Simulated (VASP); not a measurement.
Runs of VASP 6.6.1 on BaAlSiH. All rows change the cell; the cell of one of them follows. The structure is trigonal, space group P3m1 (No. 156). The conventional cell has a = 3.684 Å, b = 3.684 Å, c = 5.263 Å, α = 90.00°, β = 90.00°, γ = 120.00°. Around Ba (site symmetry 3m) lie 3 H at 2.24 Å. Around Al (site symmetry 3m) lie 1 H at 1.74 Å. Around Si (site symmetry 3m) lie 3 Al at 2.17 Å. Around H (site symmetry 3m) lie 1 Al at 1.74 Å. The cell comes from a database or a generator and needn't be the stable form of this composition.

```csv
cell,gap on the mesh (eV),pressure (GPa),largest force (eV/Å)
"strain -0.1500 x Voigt [1, 1, 0, 0, 0, 0], atoms carried along",none,32.8,0.92
"strain +0.1125 x Voigt [1, 1, 0, 0, 0, 0], atoms carried along",0.19,(b),0.07
"strain -0.1125 x Voigt [1, 1, 0, 0, 0, 0], atoms carried along",0.36,18.9,0.42
"strain +0.1500 x Voigt [1, 1, 0, 0, 0, 0], atoms carried along",none,(a),0.08
```

Alike in all rows: task single point; level LDA; potentials or basis VASP PAW LDA potentials, release 64 (Ba_sv, Al, Si, H); no spin polarisation; k mesh 9 × 9 × 6; cutoff (eV) 520; smearing gaussian 0.05 eV.

Problem. Estimate the missing entries.

Solution. (a) -9.9; (b) -9.4.

Caveats: so large a pressure means that the cell lies far from this level's equilibrium, or that cutoff or potentials fall short (some runs); spin-orbit coupling is left out, which moves the levels of the heavy elements (some runs); an odd mesh through Γ misses points on the zone boundary, where band edges often lie (some runs).

A k mesh can miss the band edges, and the runs leave out spin-orbit coupling on Ba.

A gap of «none» marks a metal or a gap under the smearing width.

Cost: 4 timed runs behind this (LDA single point; inputs of 4 atoms) took 39 to 61 s of wall time each, on one MPI rank of Intel Xeon Platinum 8488C (Sapphire Rapids). Launch command: `mpirun -np 1 vasp_std > vasp.out`. The hosts were shared with other jobs, which can slow a run.
